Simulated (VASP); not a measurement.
# Settings for InP: G0W0 on PBE

InP, F-43m (no. 216), 2 atoms in the cell. PBE, GW; PAW potentials In_d_GW, P_GW (PBE set). VASP 6.6.1.

Wanted: quasiparticle gap at the zone centre within 0.05 eV; correction of the gap between the band edges on the mesh within 0.05 eV.

GW scheme: G0W0; Iterations: 1.

Correction of the gap between the band edges on the mesh: the quasiparticle gap less the starting one, each between the band edges on the mesh, wherever they lie.

POSCAR:
```
InP
1.0
    0.0000000000      2.9305000000      2.9305000000
    2.9305000000      0.0000000000      2.9305000000
    2.9305000000      2.9305000000      0.0000000000
In P
1 1
Direct
    0.0000000000      0.0000000000      0.0000000000
    0.7500000000      0.7500000000      0.7500000000
```

The series start from Grid for exchange (PRECFOCK): Normal; Response cutoff (eV): 100; Band count (at most all that the basis holds): filled + 1.5 x plane waves under ENCUTGW; Orbital cutoff (eV): 350; k mesh: 3 3 3; Frequency points: 48; Groups of k points: 4. Each series keeps the choices made before it, and each single choice may use up half of a tolerance. Times cover all steps of a run.

## Grid for exchange (PRECFOCK)

| Grid for exchange (PRECFOCK) | Quasiparticle gap at the zone centre (eV) | Correction of the gap between the band edges on the mesh (eV) | Time (s) |
|---|---|---|---|
| Normal | 1.180 | 0.509 | 42 |
| Fast | 1.179 | 0.508 | 29 |
| Low | 1.179 | 0.508 | 31 |

Chosen: Fast, the fastest of those that stay within half of the tolerance.

## Response cutoff (eV)

| Response cutoff (eV) | Quasiparticle gap at the zone centre (eV) | Correction of the gap between the band edges on the mesh (eV) | Time (s) |
|---|---|---|---|
| 50 | 1.150 | 0.480 | 23 |
| 75 | 1.169 | 0.498 | 27 |
| 100 | 1.179 | 0.508 | 29 |
| 130 | 1.202 | 0.531 | 36 |
| 160 | 1.200 | 0.529 | 44 |
| 200 (reference) | 1.208 | 0.537 | 61 |

Chosen: 130, the loosest value from which every tighter one stays within half of the tolerance.

## Band count (at most all that the basis holds)

| Band count (at most all that the basis holds) | Quasiparticle gap at the zone centre (eV) | Correction of the gap between the band edges on the mesh (eV) | Time (s) |
|---|---|---|---|
| filled + 0.15 x plane waves under ENCUTGW | 1.359 | 0.688 | 22 |
| filled + 0.3 x plane waves under ENCUTGW | 1.182 | 0.511 | 24 |
| filled + 0.6 x plane waves under ENCUTGW | 1.191 | 0.520 | 28 |
| filled + 1.0 x plane waves under ENCUTGW | 1.196 | 0.525 | 33 |
| filled + 1.5 x plane waves under ENCUTGW | 1.202 | 0.531 | 36 |
| filled + 2.0 x plane waves under ENCUTGW (reference) | 1.191 | 0.521 | 38 |

Chosen: filled + 0.3 x plane waves under ENCUTGW.

## Orbital cutoff (eV)

| Orbital cutoff (eV) | Quasiparticle gap at the zone centre (eV) | Correction of the gap between the band edges on the mesh (eV) | Time (s) |
|---|---|---|---|
| 300 | 1.181 | 0.512 | 21 |
| 350 | 1.182 | 0.511 | 24 |
| 450 | 1.186 | 0.511 | 27 |
| 550 (reference) | 1.187 | 0.513 | 28 |

Chosen: 300.

## k mesh

| k mesh | Quasiparticle gap at the zone centre (eV) | Correction of the gap between the band edges on the mesh (eV) | Time (s) |
|---|---|---|---|
| 2 2 2 | 1.199 | 0.598 | 18 |
| 3 3 3 | 1.181 | 0.512 | 21 |
| 4 4 4 | 1.211 | 0.522 | 31 |
| 6 6 6 (reference) | 1.247 | 0.546 | 105 |

Chosen: 6 6 6; the next looser run is off by more than half of the tolerance, so convergence isn't shown beyond this value.

## Frequency points

| Frequency points | Quasiparticle gap at the zone centre (eV) | Correction of the gap between the band edges on the mesh (eV) | Time (s) |
|---|---|---|---|
| 8 | 1.206 | 0.505 | 300 |
| 16 | 1.179 | 0.478 | 345 |
| 32 | 1.234 | 0.533 | 100 |
| 48 | 1.247 | 0.546 | 105 |
| 72 | 1.246 | 0.545 | 107 |
| 96 (reference) | 1.281 | 0.580 | 102 |

Chosen: 96; the next looser run is off by more than half of the tolerance, so convergence isn't shown beyond this value.

## Groups of k points

| Groups of k points | Quasiparticle gap at the zone centre (eV) | Correction of the gap between the band edges on the mesh (eV) | Time (s) |
|---|---|---|---|
| 4 | 1.281 | 0.580 | 102 |
| 2 | 1.281 | 0.580 | 111 |

Chosen: 4; no other choice that stays within half of the tolerance saves 30 % of the time.

A joint check of all choices isn't shown.

## The input

INCAR.step1:
```
PREC = Accurate
ENCUT = 300
ISMEAR = 0
SIGMA = 0.05
LASPH = T
LREAL = F
GGA = PE
ALGO = Normal
EDIFF = 1E-8
NELM = 150
LWAVE = T
LCHARG = F
KPAR = 4
```

INCAR.step2, as INCAR.step1 but for:
```
- ALGO = Normal
- NELM = 150
+ ALGO = Exact
+ NELM = 1
+ ISTART = 1
+ NBANDS = 56
+ LOPTICS = T
```

INCAR.step3:
```
PREC = Accurate
ENCUT = 300
ISMEAR = 0
SIGMA = 0.05
LASPH = T
LREAL = F
GGA = PE
ALGO = EVGW0
NBANDS = 56
NBANDSGW = 13
ENCUTGW = 130
NOMEGA = 96
PRECFOCK = Fast
ISTART = 1
LWAVE = F
LCHARG = F
NELMGW = 1
KPAR = 4
```

KPOINTS:
```
Automatic mesh
0
Gamma
  6 6 6
  0 0 0
```

Commands (each step's output is kept before the next begins):
```
cat potpaw_PBE.64/In_d_GW/POTCAR potpaw_PBE.64/P_GW/POTCAR > POTCAR
cp INCAR.step1 INCAR
mpirun -np 4 vasp_std > vasp.out
cp INCAR.step2 INCAR
mpirun -np 4 vasp_std > vasp.out
cp INCAR.step3 INCAR
mpirun -np 4 vasp_std > vasp.out
```

Limits: spin-orbit coupling is left out, which changes the gap somewhat with In; the sum over empty states is short: their number is 0.3 times that of the plane waves under the response cutoff.

The chosen input took VASP 6.6.1 102 s on 4 cores (Intel Xeon Platinum 8488C (Sapphire Rapids)), a shared host.

## An input that fails: NOMEGA = 3

It runs to its end, but against the unchanged starting input it is off by 0.298 eV in the quasiparticle gap at the zone centre, 0.298 eV in the correction of the gap between the band edges on the mesh.

Frequency points: 48 becomes 3.

Changes against the starting input:
```
(step 3)
- NOMEGA = 48
+ NOMEGA = 3
```
